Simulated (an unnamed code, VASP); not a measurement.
## Cross-check of Be2B between VASP and the unnamed code

One calculation is typed for both programs; each brings its own data sets. How far apart do they land? The cell is taken from a series of runs on this material, whose earlier steps may have relaxed, scaled, displaced or heated it; both programs get it as it stands.

Main program and level: unnamed code; plane waves, with VASP 6.6.1 beside it; PBEsol.

## Step 1: The starting structure

Symmetry: Fm-3m, No. 225, cubic system. Conventional cell: a = 4.549 Å, b = 4.549 Å, c = 4.549 Å, α = 90.00°, β = 90.00°, γ = 90.00°. Nearest to Be lie 4 B at 1.97 Å. Nearest to B lie 8 Be at 1.97 Å. Farther neighbours are not listed.

## Step 2: VASP: relaxation of cell and atoms, PBEsol

The relaxed volume is the usual yardstick between codes: in a stiff, nearly cubic crystal its relative difference is about their pressure difference at one cell divided by the bulk modulus.

Lines of VASP's logs that name or quote its potential files are left out.

INCAR

```
SYSTEM = Be2B
PREC     = Accurate       ! precision mode
ENCUT    = 600            ! plane-wave cutoff, eV
EDIFF    = 1E-6           ! SCF threshold, eV
ISMEAR   = 0              ! smearing method
SIGMA    = 0.1            ! smearing width, eV
LREAL    = .FALSE.        ! projectors in reciprocal space
LASPH    = .TRUE.         ! aspherical terms in the spheres
NELM     = 100            ! most SCF steps
ALGO     = Normal         ! electronic algorithm
ISIF     = 3              ! what is computed and relaxed
LWAVE    = .FALSE.        ! write WAVECAR
LCHARG   = .FALSE.        ! write CHGCAR
GGA      = PS             ! functional
IBRION   = 2              ! ionic algorithm
NSW      = 100            ! ionic steps
EDIFFG   = -0.005         ! ionic threshold
```

POSCAR

```
Be2B
1.0
    0.0000000000      2.2743419779      2.2743419779
    2.2743419779      0.0000000000      2.2743419779
    2.2743419779      2.2743419779      0.0000000000
Be B
2 1
Direct
    0.2500000000      0.2500000000      0.2500000000
    0.7500000000      0.7500000000      0.7500000000
    0.0000000000      0.0000000000      0.0000000000
```

KPOINTS

```
Automatic mesh
0
G
  16 16 16
  0 0 0
```

Potentials, in the order of the species: Be and B (PBE family, release 64).

The run is started by

```sh
> mpirun -np 1 vasp_std > vasp.out
```

Numbers of over 12 decimals in the logs are rounded to 6 here.

What it wrote:

```text
[banner, memory and clock lines left out]
POSCAR found type information on POSCAR BeB
 POSCAR found :  2 types and       3 ions
|                                                                             |
|                                                                             |
|     You enforced a specific xc type in the INCAR file but a different       |
|     [... a line on the potential file left out ...]
|     I HOPE YOU KNOW WHAT YOU ARE DOING!                                     |
|                                                                             |

 LDA part: xc-table for (Slater+PW92), standard interpolation
 POSCAR, INCAR and KPOINTS ok, starting setup
 FFT: planning ... GRIDC
 FFT: planning ... GRID_SOFT
 FFT: planning ... GRID
 WAVECAR not read
 entering main loop
N       E                     dE             d eps       ncg     rms          rms(c)
DAV:   1     0.406530614649E+01    0.40653E+01   -0.33866E+03  2030   0.915E+02
DAV:   2    -0.150192421492E+02   -0.19085E+02   -0.18299E+02  3094   0.126E+02
DAV:   3    -0.152659701544E+02   -0.24673E+00   -0.24363E+00  2653   0.151E+01
DAV:   4    -0.152666700924E+02   -0.69994E-03   -0.69852E-03  3353   0.753E-01
DAV:   5    -0.152666702591E+02   -0.16672E-06   -0.16710E-06  2667   0.946E-03    0.314E+00
DAV:   6    -0.149438143089E+02    0.32286E+00   -0.63883E-01  2233   0.479E+00    0.162E+00
DAV:   7    -0.148843031710E+02    0.59511E-01   -0.18284E-01  2835   0.264E+00    0.605E-01
DAV:   8    -0.148806744925E+02    0.36287E-02   -0.40596E-03  2569   0.846E-01    0.344E-02
DAV:   9    -0.148806866701E+02   -0.12178E-04   -0.38026E-05  3227   0.585E-02    0.234E-02
DAV:  10    -0.148806892417E+02   -0.25716E-05   -0.64080E-06  2576   0.278E-02    0.150E-03
DAV:  11    -0.148806892222E+02    0.19486E-07   -0.39767E-07  2051   0.436E-03
   1 F= -.14880689E+02 E0= -.14878684E+02  d E =-.148807E+02
       N       E                     dE             d eps       ncg     rms          rms(c)
DAV:   1    -0.148811038794E+02   -0.41464E-03   -0.38548E-03  2121   0.793E-01    0.432E-02
DAV:   2    -0.148810406220E+02    0.63257E-04   -0.12691E-04  2541   0.114E-01    0.195E-02
DAV:   3    -0.148810268517E+02    0.13770E-04   -0.60011E-05  2590   0.508E-02    0.434E-03
DAV:   4    -0.148810256424E+02    0.12094E-05   -0.57160E-06  2373   0.164E-02    0.287E-03
DAV:   5    -0.148810251668E+02    0.47560E-06   -0.18586E-06  1477   0.934E-03
   2 F= -.14881025E+02 E0= -.14879018E+02  d E =-.335945E-03
[... lines that VASP prints between these steps are left out, but for these:]
 reached required accuracy - stopping structural energy minimisation
```

Parts of OUTCAR (step 2):

```text
 ion  position               nearest neighbor table
   1  0.250  0.250  0.250-   3 1.97   3 1.97   3 1.97   3 1.97   2 2.27   2 2.27   2 2.27   2 2.27
                             2 2.27   2 2.27
   2  0.750  0.750  0.750-   3 1.97   3 1.97   3 1.97   3 1.97   1 2.27   1 2.27   1 2.27   1 2.27
                             1 2.27   1 2.27
   3  0.000  0.000  0.000-   2 1.97   2 1.97   2 1.97   1 1.97   2 1.97   1 1.97   1 1.97   1 1.97

----------------------------------------------------------------------------------------

  volume of cell :      23.5287

  direct lattice vectors                    reciprocal lattice vectors
     0.000000000  2.274341978  2.274341978    -0.219843808  0.219843808  0.219843808
     2.274341978  0.000000000  2.274341978     0.219843808 -0.219843808  0.219843808
     2.274341978  2.274341978  0.000000000     0.219843808  0.219843808 -0.219843808

 Following reciprocal coordinates:
            Coordinates               Weight
  0.000000  0.000000  0.000000      1.000000
  0.062500  0.000000  0.000000      8.000000
  0.125000  0.000000  0.000000      8.000000
  0.187500  0.000000  0.000000      8.000000
  0.250000  0.000000  0.000000      8.000000
  0.312500  0.000000  0.000000      8.000000
  0.375000  0.000000  0.000000      8.000000
  0.437500  0.000000  0.000000      8.000000
  0.500000  0.000000  0.000000      4.000000
  0.062500  0.062500  0.000000      6.000000
  0.125000  0.062500  0.000000     24.000000
  0.187500  0.062500  0.000000     24.000000
  0.250000  0.062500  0.000000     24.000000
  0.312500  0.062500  0.000000     24.000000
  0.375000  0.062500  0.000000     24.000000
  0.437500  0.062500  0.000000     24.000000
  0.500000  0.062500  0.000000     24.000000
 -0.437500  0.062500  0.000000     24.000000
 -0.375000  0.062500  0.000000     24.000000
 -0.312500  0.062500  0.000000     24.000000
 -0.250000  0.062500  0.000000     24.000000
[...]
2       8.0349      0.00000
      3       8.0349      0.00000
      4       8.0349      0.00000
      5       9.7203      0.00000
      6       9.7203      0.00000
      7       9.7203      0.00000

 k-point     2 :       0.0625    0.0000    0.0000
  band No.  band energies     occupation
      1      -6.1148      2.00000
      2       7.1709      0.00000
      3       7.7819      0.00000
      4       7.7819      0.00000
      5      10.0230      0.00000
      6      10.0230      0.00000
      7      10.4562      0.00000

 k-point     3 :       0.1250    0.0000    0.0000
  band No.  band energies     occupation
      1      -5.9291      2.00000
      2       5.7532      0.00000
      3       7.3074      0.00000
      4       7.3074      0.00000
      5      10.6018      0.00000
      6      10.6018      0.00000
      7      11.4961      0.00000

 k-point     4 :       0.1875    0.0000    0.0000
  band No.  band energies     occupation
      1      -5.6204      2.00000
      2       4.2792      2.00000
      3       6.8461      0.00000
      4       6.8461      0.00000
      5      11.0812      0.00000
      6      11.0812      0.00000
      7      12.3708      0.00000

 [... further k-points ...]

------------------------ aborting loop because EDIFF is reached ----------------------------------------

  FORCE on cell =-STRESS in cart. coord.  units (eV):
  Direction    XX          YY          ZZ          XY          YZ          ZX
  --------------------------------------------------------------------------------------
  augment    -0.33536    -0.33536    -0.33536    -0.00000    -0.00000    -0.00000
  -------------------------------------------------------------------------------------
  Total       -0.0068781     -0.0068781     -0.0068781     -0.0000000     -0.0000000      0.0000000
  in kB       -0.4656023     -0.4656023     -0.4656023     -0.0000000     -0.0000000      0.0000000
  external PRESSURE =      -0.4656023 kB  Pullay stress =       0.0000000 kB

 VOLUME and BASIS-vectors are now :
 -----------------------------------------------------------------------------
  energy-cutoff  :      600.00
  volume of cell :       23.67
      direct lattice vectors                 reciprocal lattice vectors
    -0.000000000  2.278825348  2.278825348    -0.219411286  0.219411286  0.219411286
     2.278825348 -0.000000000  2.278825348     0.219411286 -0.219411286  0.219411286
     2.278825348  2.278825348  0.000000000     0.219411286  0.219411286 -0.219411286

 POSITION                                       TOTAL-FORCE (eV/Angst)
 -----------------------------------------------------------------------------------
      1.13941      1.13941      1.13941        -0.000000     -0.000000     -0.000000
      3.41824      3.41824      3.41824         0.000000     -0.000000      0.000000
      2.27883     -0.00000      2.27883         0.000000      0.000000     -0.000000
 -----------------------------------------------------------------------------------
    total drift:                                0.000000     -0.000000      0.000000

  FREE ENERGIE OF THE ION-ELECTRON SYSTEM (eV)
  ---------------------------------------------------
  free  energy   TOTEN  =       -14.8810251668 eV

  energy  without entropy=      -14.8770114943  energy(sigma->0) =      -14.87901833

 reached required accuracy - stopping structural energy minimisation

[... 20 further parts left out ...]
```

CONTCAR:

```
Be2B
   1.00000000000000
    -0.0000000000000000    2.2788253479598062    2.2788253479598062
     2.2788253479598062   -0.0000000000000000    2.2788253479598062
     2.2788253479598062    2.2788253479598062    0.0000000000000000
  Be              B
     2     1
Direct
     0.2500000000000000    0.2500000000000000    0.2500000000000000
     0.7500000000000000    0.7500000000000000    0.7500000000000000
     0.0000000000000000    1.0000000000000000    0.0000000000000000
```

## Step 3: unnamed code: relaxation of cell and atoms, PBEsol

The unnamed code runs on its PAW soft_1 files.

The same cell, functional, mesh and smearing now go to the unnamed code, which takes its cutoff from its data sets.

input.yaml

```yaml
crystal:
  lattice:
    - [0.0, 2.2743419779, 2.2743419779]
    - [2.2743419779, 0.0, 2.2743419779]
    - [2.2743419779, 2.2743419779, 0.0]
  atoms:
    - { symbol: Be, position: [0.25, 0.25, 0.25] }
    - { symbol: Be, position: [0.75, 0.75, 0.75] }
    - { symbol: B, position: [0.0, 0.0, 0.0] }
kpoints:
  mp_grid: { grid: [16, 16, 16] }
hamiltonian:
  xc: pbesol
  pseudopotentials: { kind: paw, paw: { folder: soft_1 }, xc_functional: pbe }
scf:
  occupations: { method: gaussian, width: 0.1 }
output:
  forces: true
  stress: true
  eigenvalues: true
relax:
  adjacent_minimum: "off"
  f_tol: 0.005
  max_steps: 80
  cell: { stress_tol: 0.05 }
```

The run is started by

```sh
> dft run input.yaml --threads 4 --pin off --max-ram 10240MiB --backend cpu --events-out ev --progress --plain --runs-dir out
```

What it wrote:

```text
Engine: dft, aarch64-unknown-linux-gnu
Pseudopotentials: kind: paw
Pseudopotential: Be, paw, valence charge 2, recommended cutoff 420 eV (normal), soft_1/Be.paw
Pseudopotential: B, paw, valence charge 3, recommended cutoff 420 eV (normal), soft_1/B.paw
Functional definition: PBEsol
  exchange = pbesol_x
  correlation = pbesol_c
Crystal: 3 atoms, lattice volume = 23.529 Å³
Basis set: ecut = 420 eV, 459 PW (Γ), exchange–correlation on 48×48×48 points (8 copies of the dense FFT grid, shifted against one another)
Bands: 8, of which v1, the nominal top of the filled ones, is band 4 counted from 1 (3 counted from 0)
Symmetry: 48 space group operations
Space group: Fm-3m (ITA 225), of the structure as read, at distance tolerance 2.9e-5 Å
k-points: 145 of 4096
Non-local potential: Be, projectors of the file, l = 0: 2, l = 1: 2, l = 2: 1
Non-local potential: B, projectors of the file, l = 0: 2, l = 1: 2, l = 2: 1
PAW form: soft (Blöchl's): semilocal exchange-correlation on the pseudo side does not see the compensation charge
PAW frozen core: Be, regenerated for the run's functional, and the local potential with it (the file was generated under x = pbe(κ = 0.804, μ = 0.219515), c = pbe(β = 0.066725))
PAW frozen core: B, regenerated for the run's functional, and the local potential with it (the file was generated under x = pbe(κ = 0.804, μ = 0.219515), c = pbe(β = 0.066725))
PAW one-centre angular grid: Be, 110 points (default); XC on 64 Gauss nodes
PAW one-centre angular grid: B, 110 points (default); XC on 64 Gauss nodes
Initial density: superposition of atomic densities (chi_scale 0.1, normalization cell, long waves kept (reshape's long-wave potential 0.00 eV rms))
Initial wavefunctions: pseudopotential atomic-orbital guess
Functional: x = pbesol(κ = 0.804, μ = 0.123457), c = pbesol(β = 0.046)
SCF iter   1: F=—  HF=-333.514270 eV  |F-HF|=—  |Δ(HF+E_count)|=         —  Δρ=4.85e-2  dr2=8.21e-1  ethr=3.10e-3  ⟨swp⟩=5.2  Hψ=8308  notcnv=0
preconditioner: auto → none  [metal: Δε(μ)=0.026 eV  Ē_g=12.167 eV  σ=0.100 eV  W_gap=0.14  n_scr=0 (ndim 8)  ℏωp=20.3 eV  f_vac=0.000  D(μ)=0.88/eV (n_scr^D=8)]
SCF iter   2: F=—  HF=-333.226617 eV  |F-HF|=—  |Δ(HF+E_count)|=   2.88e-1  Δρ=1.29e-2  dr2=3.90e-2  ethr=3.10e-3  ⟨swp⟩=2.8  Hψ=3349  notcnv=0  defer=46
SCF iter   3: F=—  HF=-333.218177 eV  |F-HF|=—  |Δ(HF+E_count)|=   8.44e-3  Δρ=4.46e-3  dr2=4.37e-3  ethr=5.57e-4  ⟨swp⟩=1.0  Hψ=1115  notcnv=0  defer=46
SCF iter   4: F=—  HF=-333.217771 eV  |F-HF|=—  |Δ(HF+E_count)|=   4.06e-4  Δρ=1.96e-4  dr2=3.71e-6  ethr=6.24e-5  ⟨swp⟩=1.0  Hψ=1114  notcnv=0  defer=46
SCF iter   5: F=—  HF=-333.217772 eV  |F-HF|=—  |Δ(HF+E_count)|=   1.61e-6  Δρ=2.81e-5  dr2=1.02e-7  ethr=1.43e-9  ⟨swp⟩=7.6  Hψ=6348  notcnv=0
SCF iter   6: F=-333.217772 eV  HF=-333.217772 eV  |F-HF|=7.73e-11  |Δ(HF+E_count)|=   1.50e-8  Δρ=1.13e-6  dr2=2.21e-10  ethr=1.43e-9  ⟨swp⟩=3.2  Hψ=2703  notcnv=0
SCF 1 converged in 6 iterations: F = -333.217772 eV  dr2 = 2.21e-10
  greatest PAW one-centre occupation: 0.533 electrons in one spin orbital (limit 2), on the B atom at site 2 (counted from 0), in its partial waves of l = 0
relax step   1: F+E_penalty+E_count = -333.21777247 eV  Δ(F+E_penalty+E_count) = +0.000e0 eV  max|allowed force component| = 2.776e-17 eV/Å  Δτ_max = 0.0000 Å  P = +0.402 GPa  Ω = 23.529 Å³  (6 SCF iters, dr2 threshold 1.00e-7 eV, accepted)
[...]
relax step   2: F+E_penalty+E_count = -333.21782030 eV  Δ(F+E_penalty+E_count) = -4.783e-5 eV  max|allowed force component| = 5.551e-17 eV/Å  Δτ_max = 0.0000 Å  P = +0.195 GPa  Ω = 23.561 Å³  energy of the carried Pulay correction = -1.272e-5 eV  (2 SCF iters, dr2 threshold 3.00e-7 eV, accepted)
[...]
relax step   3: F+E_penalty+E_count = -333.21782698 eV  Δ(F+E_penalty+E_count) = -6.672e-6 eV  max|allowed force component| = 1.168e-16 eV/Å  Δτ_max = 0.0000 Å  P = -0.000 GPa  Ω = 23.592 Å³  energy of the carried Pulay correction = -2.475e-5 eV  (3 SCF iters, dr2 threshold 9.52e-8 eV, accepted)
[...]
relax step   4: F+E_penalty+E_count = -333.21785708 eV  Δ(F+E_penalty+E_count) = -3.011e-5 eV  max|allowed force component| = 4.356e-17 eV/Å  Δτ_max = 0.0000 Å  P = +0.002 GPa  Ω = 23.592 Å³  stress off target by 1.72e-3 GPa  SCF on the basis re-selected at this cell (its energy is not comparable with the rows above)  (3 SCF iters)
basis re-selected at this cell: Δ(F+E_penalty+E_count) = -3.011e-5 eV, ΔP = +0.002 GPa vs the last step (what re-selecting the basis moved, of the pressure what is left beyond the Pulay correction that the steps carried, after the strain that the cell walked since its last selection, with what the two solves' SCF thresholds leave and, on support functions, any second-order correction that the steps lacked; it is no m [...]
SCF converged after 3 iterations
Free energy (F): -333.217857 eV
Harris-Foulkes:  -333.217857 eV  (|F-HF|=1.16e-11)
Internal energy: -333.213844 eV  (E = F + TS)
E sigma→0 (E₀):  -333.215850 eV
Entropy (-TS):   -0.004013 eV (-1.338 meV/atom)
Fermi energy:    6.926323 eV
--- Per-component energies (eV) ---
  E_band       = 17.661322
  E_kinetic    = 91.006276
  E_local      = -19.302577  (includes V_loc(G=0)·N_el)
  E_nonlocal   = 16.379537
  E_hartree    = 7.481473
  E_xc         = -72.888248
  E_vxc        = -79.686954  (∫ρ·V_xc dr)
  E_paw        = -188.440892  (= ΣΔE_a)
  E_vpaw       = -5.697912  (= ΣTr[D̂ρ^β])
  E_aug_tail   = 0.000006  (compensation charges beyond the density's cutoff)
  E_ewald      = -167.483192
  E_core_change = 0.033774  (= ΣΔE_core)
  E_smearing   = -0.004013  (= −TS)
  E_closure    = 0.000000  (closes the sum)
  Σ components = -333.217857   (vs F -333.217857, Δ=0.00e0)
--- Forces (eV/Å), atoms counted from 1 ---
  atom   1  Be    -0.00000000     0.00000000     0.00000000
  atom   2  Be    -0.00000000    -0.00000000    -0.00000000
  atom   3  B     -0.00000000     0.00000000     0.00000000
  max |Σ_I F_I| component: 4.63e-17 eV/Å
--- Stress (GPa, compression-positive) ---
        0.001724       0.000000       0.000000
        0.000000       0.001724       0.000000
        0.000000       0.000000       0.001724
  P = ⅓ Tr σ = 0.0017 GPa (0.017 kbar)
--- Band table (eV; the first three rows and the last of 145) ---
  k-point 0: bands = ["-4.4705", "9.7551", "9.7551", "9.7551", "11.4473", "11.4473", "11.4473", "17.8857"]
  k-point 1: bands = ["-4.4086", "8.8909", "9.5022", "9.5022", "11.7500", "11.7500", "12.1836", "17.8207"]
  k-point 2: bands = ["-4.2228", "7.4716", "9.0272", "9.0272", "12.3294", "12.3294", "13.2253", "17.7180"]
  k-point 144: bands = ["0.3709", "2.7466", "3.0232", "3.0232", "14.5081", "16.1871", "16.1871", "17.0075"]
--- Relaxed structure (3 steps of the walk, 3 accepted, 1 SCFs on fresh bases) ---
  F+E_penalty+E_count = -333.21785708 eV   max|allowed force component| = 4.356e-17 eV/Å   (the final SCF, on the basis selected at the relaxed cell)
  cell:  # Å, volume = 23.5920 Å³
    - [0, 2.276382, 2.276382]
    - [2.276382, 0, 2.276382]
    - [2.276382, 2.276382, 0]
  atoms:
    - { symbol: Be, position: [0.25, 0.25, 0.25] }
    - { symbol: Be, position: [0.75, 0.75, 0.75] }
    - { symbol: B, position: [0, 0, 0] }
```

Wall time 3.7 s (4 threads of Arm Neoverse N1, shared host); peak memory 0.32 GiB.

## Step 4: Differences

Known differences besides the potentials themselves: the cutoff is 420 eV in the unnamed code and 600 eV in VASP; the unnamed code makes its cores anew for this functional, VASP keeps those of its PBE data sets; the unnamed code adds a Pulay correction to the stress that steers its cell, VASP none. Total energies have different zeros and are not compared.

Both answers:

| quantity | unnamed code | VASP | difference |
| --- | --- | --- | --- |
| volume (Å³) | 23.59 | 23.67 | -0.32 % |
| edge a after relaxation, in the typed setting (Å) | 3.219 | 3.223 | -0.11 % |

## Step 5: Results

| Property | Result |
| --- | --- |
| difference in volume (relaxation of cell and atoms, PBEsol) | -0.32 % |

**Reading.** The difference in volume is -0.32 % (relaxation of cell and atoms, PBEsol), within the 1.2 % picked in this series as the mark of a large difference, as far as the stopping tolerances let one tell. Such differences can come from data sets, numerical settings and the points named under the comparisons, not from the functional's error against experiment.

[Lines on the potential files, build, host, timing and source positions are cut from VASP's logs without a mark.]

[Logs are printed without paths, hosts, clocks, repeated set-up lines and the standing remarks that a program may print on its own settings, such as how far it seeks lower states.]

[Hosts, paths, dates, database ids (printed as entryN), source tags and the programs' standing remarks are cut or masked in the printed files.]

[VASP runs that did not converge can be left out without a line of their own.]
